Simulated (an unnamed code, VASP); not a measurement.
# Cross-check of BaZrO3 between VASP and the unnamed code, part 3 of 3

Wanted: the spread between two codes on one cell, functional and k mesh. The cell is taken from a series of runs on this material, whose earlier steps may have relaxed, scaled, displaced or heated it; both programs get it as it stands.

VASP 6.6.1 and the unnamed code.

So far: Starting point; the unnamed code: zone-centre phonons, LDA; VASP: zone-centre phonons, LDA.

**3. VASP: zone-centre phonons, LDA (continued)**

Level of this step: LDA; plane waves and PAW (O, Zr_sv, Ba_sv) (VASP).

Numbers of over 12 decimals in the logs are rounded to 6 here.

OUTCAR, selected parts (step 3):

```text
ion  position               nearest neighbor table
   1  0.000  0.500  0.500-   4 2.03   4 2.03   5 2.87   5 2.87   5 2.87   5 2.87
   2  0.500  0.000  0.500-   4 2.03   4 2.03   5 2.87   5 2.87   5 2.87   5 2.87
   3  0.500  0.500  0.000-   4 2.03   4 2.03   5 2.87   5 2.87   5 2.87   5 2.87
   4  0.500  0.500  0.500-   1 2.03   2 2.03   3 2.03   3 2.03   2 2.03   1 2.03   5 3.52   5 3.52
                             5 3.52   5 3.52   5 3.52   5 3.52   5 3.52   5 3.52
   5  0.000  0.000  0.000-   1 2.87   2 2.87   3 2.87   1 2.87   2 2.87   1 2.87   3 2.87   1 2.87
                             2 2.87   3 2.87   2 2.87   3 2.87   4 3.52   4 3.52   4 3.52   4 3.52

  LATTYP: Found a simple cubic cell.
 ALAT       =     4.0628517876

 Subroutine GETGRP returns: Found 48 space group operations
 (whereof 48 operations were pure point group operations)

The static configuration has the point symmetry O_h .

 Found     35 irreducible k-points:

   k-points           NKPTS =     35   k-points in BZ     NKDIM =     35   number of bands    NBANDS=     26

   dimension x,y,z NGX =    32 NGY =   32 NGZ =   32
   dimension x,y,z NGXF=    64 NGYF=   64 NGZF=   64

   ENCUT  =  600.0 eV  44.10 Ry    6.64 a.u.   8.11  8.11  8.11*2*pi/ulx,y,z

   NELECT =      40.0000    total number of electrons

 k-points in reciprocal lattice and weights: Automatic mesh
   0.00000000  0.00000000  0.00000000       0.002
   0.12500000  0.00000000  0.00000000       0.012
   0.25000000  0.00000000  0.00000000       0.012
   0.37500000  0.00000000  0.00000000       0.012
   0.50000000  0.00000000  0.00000000       0.006
   0.12500000  0.12500000  0.00000000       0.023
   0.25000000  0.12500000  0.00000000       0.047
   0.37500000  0.12500000  0.00000000       0.047
   0.50000000  0.12500000  0.00000000       0.023
[...]
0.50000000  0.50000000  0.37500000       0.012
   0.50000000  0.50000000  0.50000000       0.002

 average (electrostatic) potential at core
       1 -69.7903       2 -69.7903       3 -69.7903       4 -76.5993       5 -31.8442

  Total        5.8519892      5.8519892      5.8519892     -0.0000000     -0.0000000      0.0000000
[...]
2     0.00000     6.13031    -0.00000
    3     0.00000    -0.00000     6.13031
 ion    5
    1     2.76626    -0.00000     0.00000
    2    -0.00000     2.76626     0.00000
    3     0.00000    -0.00000     2.76626

 Eigenvectors and eigenvalues of the dynamical matrix
 ----------------------------------------------------

   1 f  =   18.634369 THz   117.083195 2PiTHz  621.575650 cm-1    77.065524 meV
             X         Y         Z           dx          dy          dz
      0.000000  2.031426  2.031426    -0.199987    0.170319    0.000000
      2.031426  0.000000  2.031426     0.037072   -0.918799   -0.000000
      2.031426  2.031426  0.000000     0.037072    0.170319    0.000000
      2.031426  2.031426  2.031426     0.049846    0.229007   -0.000000
      0.000000  0.000000  0.000000     0.002314    0.010631   -0.000000

   2 f  =   18.634369 THz   117.083195 2PiTHz  621.575650 cm-1    77.065524 meV
             X         Y         Z           dx          dy          dz
      0.000000  2.031426  2.031426    -0.918799   -0.037072    0.000000
      2.031426  0.000000  2.031426     0.170319    0.199987    0.000000
      2.031426  2.031426  0.000000     0.170319   -0.037072   -0.000000
      2.031426  2.031426  2.031426     0.229007   -0.049846   -0.000000
      0.000000  0.000000  0.000000     0.010631   -0.002314   -0.000000

   3 f  =   18.634369 THz   117.083195 2PiTHz  621.575650 cm-1    77.065524 meV
             X         Y         Z           dx          dy          dz
      0.000000  2.031426  2.031426     0.000000   -0.000000   -0.174306
      2.031426  0.000000  2.031426     0.000000   -0.000000   -0.174306
      2.031426  2.031426  0.000000     0.000000   -0.000000    0.940312
      2.031426  2.031426  2.031426     0.000000    0.000000   -0.234369
      0.000000  0.000000  0.000000     0.000000   -0.000000   -0.010879

   4 f  =    5.518607 THz    34.674433 2PiTHz  184.080931 cm-1    22.823116 meV
             X         Y         Z           dx          dy          dz
      0.000000  2.031426  2.031426    -0.018568    0.335223    0.000090
      2.031426  0.000000  2.031426     0.217465   -0.028623    0.000090
      2.031426  2.031426  0.000000     0.217465    0.335223   -0.000008
      2.031426  2.031426  2.031426    -0.406749   -0.627006   -0.000168
      0.000000  0.000000  0.000000     0.189250    0.291731    0.000078

   5 f  =    5.518607 THz    34.674433 2PiTHz  184.080931 cm-1    22.823116 meV
             X         Y         Z           dx          dy          dz
      0.000000  2.031426  2.031426     0.000710    0.005289    0.399460
      2.031426  0.000000  2.031426    -0.008317   -0.000452    0.399460
      2.031426  2.031426  0.000000    -0.008317    0.005289   -0.034107
      2.031426  2.031426  2.031426     0.015557   -0.009892   -0.747156
      0.000000  0.000000  0.000000    -0.007238    0.004603    0.347633

   6 f  =    5.518607 THz    34.674433 2PiTHz  184.080931 cm-1    22.823116 meV
             X         Y         Z           dx          dy          dz
      0.000000  2.031426  2.031426     0.028614    0.217401   -0.009856
      2.031426  0.000000  2.031426    -0.335120   -0.018562   -0.009856
      2.031426  2.031426  0.000000    -0.335120    0.217401    0.000842
      2.031426  2.031426  2.031426     0.626813   -0.406629    0.018435
      0.000000  0.000000  0.000000    -0.291641    0.189194   -0.008577

   7 f  =    4.739513 THz    29.779241 2PiTHz  158.093149 cm-1    19.601044 meV
             X         Y         Z           dx          dy          dz
      0.000000  2.031426  2.031426     0.000000   -0.598218    0.373750
      2.031426  0.000000  2.031426     0.049452   -0.000000   -0.373750
      2.031426  2.031426  0.000000    -0.049452    0.598218    0.000000
      2.031426  2.031426  2.031426     0.000000    0.000000    0.000000
      0.000000  0.000000  0.000000    -0.000000   -0.000000   -0.000000

   8 f  =    4.739513 THz    29.779241 2PiTHz  158.093149 cm-1    19.601044 meV
             X         Y         Z           dx          dy          dz
      0.000000  2.031426  2.031426    -0.000000    0.219138    0.269240
      2.031426  0.000000  2.031426     0.616026   -0.000000   -0.269240
      2.031426  2.031426  0.000000    -0.616026   -0.219138   -0.000000
      2.031426  2.031426  2.031426    -0.000000   -0.000000    0.000000
      0.000000  0.000000  0.000000     0.000000    0.000000    0.000000

   9 f  =    4.739513 THz    29.779241 2PiTHz  158.093149 cm-1    19.601044 meV
             X         Y         Z           dx          dy          dz
      0.000000  2.031426  2.031426    -0.000000   -0.306779   -0.536489
      2.031426  0.000000  2.031426     0.343608   -0.000000    0.536489
      2.031426  2.031426  0.000000    -0.343608    0.306779    0.000000
      2.031426  2.031426  2.031426    -0.000000   -0.000000   -0.000000
      0.000000  0.000000  0.000000     0.000000    0.000000   -0.000000

  10 f  =    3.996427 THz    25.110289 2PiTHz  133.306440 cm-1    16.527885 meV
             X         Y         Z           dx          dy          dz
      0.000000  2.031426  2.031426     0.236323   -0.061967    0.029701
      2.031426  0.000000  2.031426     0.497529   -0.029434    0.029701
      2.031426  2.031426  0.000000     0.497529   -0.061967    0.014108
      2.031426  2.031426  2.031426     0.236507   -0.029457    0.014119
      0.000000  0.000000  0.000000    -0.611904    0.076213   -0.036529

  11 f  =    3.996427 THz    25.110289 2PiTHz  133.306440 cm-1    16.527885 meV
             X         Y         Z           dx          dy          dz
      0.000000  2.031426  2.031426     0.014080   -0.002307   -0.501371
      2.031426  0.000000  2.031426     0.029643   -0.001096   -0.501371
      2.031426  2.031426  0.000000     0.029643   -0.002307   -0.238148
      2.031426  2.031426  2.031426     0.014091   -0.001097   -0.238333
      0.000000  0.000000  0.000000    -0.036457    0.002838    0.616630

  12 f  =    3.996427 THz    25.110289 2PiTHz  133.306440 cm-1    16.527885 meV
             X         Y         Z           dx          dy          dz
      0.000000  2.031426  2.031426     0.029447    0.498409    0.001372
      2.031426  0.000000  2.031426     0.061995    0.236741    0.001372
      2.031426  2.031426  0.000000     0.061995    0.498409    0.000651
      2.031426  2.031426  2.031426     0.029470    0.236925    0.000652
      0.000000  0.000000  0.000000    -0.076247   -0.612987   -0.001687

  13 f/i=    0.003607 THz     0.022662 2PiTHz    0.120309 cm-1     0.014916 meV
             X         Y         Z           dx          dy          dz
      0.000000  2.031426  2.031426     0.114877   -0.010792   -0.210691
      2.031426  0.000000  2.031426     0.114837   -0.010796   -0.210691
      2.031426  2.031426  0.000000     0.114837   -0.010792   -0.210764
      2.031426  2.031426  2.031426     0.274430   -0.025791   -0.503497
      0.000000  0.000000  0.000000     0.337180   -0.031688   -0.618624

  14 f/i=    0.003607 THz     0.022662 2PiTHz    0.120309 cm-1     0.014916 meV
             X         Y         Z           dx          dy          dz
      0.000000  2.031426  2.031426     0.210616   -0.009339    0.115234
      2.031426  0.000000  2.031426     0.210543   -0.009342    0.115234
      2.031426  2.031426  0.000000     0.210543   -0.009339    0.115275
      2.031426  2.031426  2.031426     0.503144   -0.022317    0.275381
      0.000000  0.000000  0.000000     0.618190   -0.027420    0.338348

  15 f/i=    0.003607 THz     0.022662 2PiTHz    0.120309 cm-1     0.014916 meV
             X         Y         Z           dx          dy          dz
      0.000000  2.031426  2.031426     0.013374    0.239773   -0.004995
      2.031426  0.000000  2.031426     0.013369    0.239856   -0.004995
      2.031426  2.031426  0.000000     0.013369    0.239773   -0.004997
      2.031426  2.031426  2.031426     0.031949    0.572995   -0.011938
      0.000000  0.000000  0.000000     0.039254    0.704013   -0.014667

 MACROSCOPIC STATIC DIELECTRIC TENSOR IONIC CONTRIBUTION
 ------------------------------------------------------
          41.184413     0.000000     0.000000
           0.000000    41.184413    -0.000000
           0.000000    -0.000000    41.184413
 ------------------------------------------------------

 ELASTIC MODULI CONTR FROM IONIC RELAXATION (kBar)
 Direction    XX          YY          ZZ          XY          YZ          ZX
 --------------------------------------------------------------------------------
 XX           0.0000      0.0000      0.0000      0.0000      0.0000      0.0000
 YY           0.0000      0.0000      0.0000      0.0000      0.0000      0.0000
 ZZ           0.0000      0.0000      0.0000      0.0000      0.0000      0.0000
 XY           0.0000      0.0000      0.0000      0.0000      0.0000      0.0000
 YZ           0.0000      0.0000      0.0000      0.0000      0.0000      0.0000
 ZX           0.0000      0.0000      0.0000      0.0000      0.0000      0.0000
 --------------------------------------------------------------------------------

 PIEZOELECTRIC TENSOR IONIC CONTR  for field in x, y, z        (C/m^2)
          XX          YY          ZZ          XY          YZ          ZX
  --------------------------------------------------------------------------------
  x     0.00000     0.00000     0.00000     0.00000     0.00000     0.00000
  y     0.00000     0.00000     0.00000     0.00000     0.00000     0.00000
  z     0.00000     0.00000     0.00000     0.00000     0.00000     0.00000
```

Harder data sets than Ba_sv exist (the GW ones), and pressures, volumes and forces can shift noticeably with them.

**4. Side by side**

Known differences besides the potentials themselves: fixed occupations in the unnamed code, narrow Gaussian smearing in VASP; the cutoff is 420 eV in the unnamed code and 600 eV in VASP; VASP's log shows a relativistic correction to its local exchange, the unnamed code's none. Total energies have different zeros and are not compared.

Both answers:

| quantity | unnamed code | VASP | difference |
| --- | --- | --- | --- |
| ε∞ xx | 4.92 | 4.94 | -0.30 % |
| ε∞ yy | 4.92 | 4.94 | -0.30 % |
| ε∞ zz | 4.92 | 4.94 | -0.30 % |
| Born charge of O1 (mean of the diagonal) (e) | -2.97 | -2.97 | 0.00 |
| Born charge of Zr4 (mean of the diagonal) (e) | 6.12 | 6.13 | -0.01 |
| Born charge of Ba5 (mean of the diagonal) (e) | 2.78 | 2.77 | +0.01 |
| optical mode 1 to 3 (cm⁻¹) | 113.4 | 133.3 | -14.96 % |
| optical mode 4 to 6 (cm⁻¹) | 143.6 | 158.1 | -9.16 % |
| optical mode 7 to 9 (cm⁻¹) | 181.6 | 184.1 | -1.37 % |
| optical mode 10 to 12 (cm⁻¹) | 612.1 | 621.6 | -1.53 % |

Modes are paired by rising frequency, not by their patterns, so a pair may set unlike modes beside each other; they are those without the splitting of longitudinal modes.

**5. Summary of results**

| Item | Value |
| --- | --- |
| r.m.s. difference of the optical zone-centre modes, each program's sorted by frequency (zone-centre phonons, LDA) | 13 cm⁻¹ |
| difference in optical mode 1 to 3 (zone-centre phonons, LDA) | -15.0 % |

What this shows: The r.m.s. difference of the optical zone-centre modes, each program's sorted by frequency is 13 cm⁻¹ (zone-centre phonons, LDA). Among the rows given in per cent, the largest difference of the zone-centre phonons, LDA pair is in optical mode 1 to 3, -15.0 %. What causes the difference of the zone-centre phonons, LDA pair stays open here. Such differences can come from data sets, numerical settings and the points named under the comparisons, not from the functional's error against experiment.

What the underlying runs cost (LDA, BaZrO3, 5 atoms, k-mesh 8×8×8), on shared hosts:

| program | run | cutoff | hardware | wall time |
| --- | --- | --- | --- | --- |
| VASP | DFPT phonons and dielectric response | 600 eV | 2 MPI ranks of Intel Xeon Platinum 8375C at 2.90GHz (Ice Lake) | not given |
| unnamed code | DFPT phonons | 420 eV | 8 threads of Intel Xeon at 2.60GHz (Ice Lake) | 23 s |

[Lines on the potential files, build, host, timing and source positions are cut from VASP's logs without a mark.]

[Logs are printed without paths, hosts, clocks, repeated set-up lines and the standing remarks that a program may print on its own settings, such as how far it seeks lower states.]

[Hosts, paths, dates, database ids (printed as entryN), source tags and the programs' standing remarks are cut or masked in the printed files.]

[VASP runs that did not converge can be left out without a line of their own.]
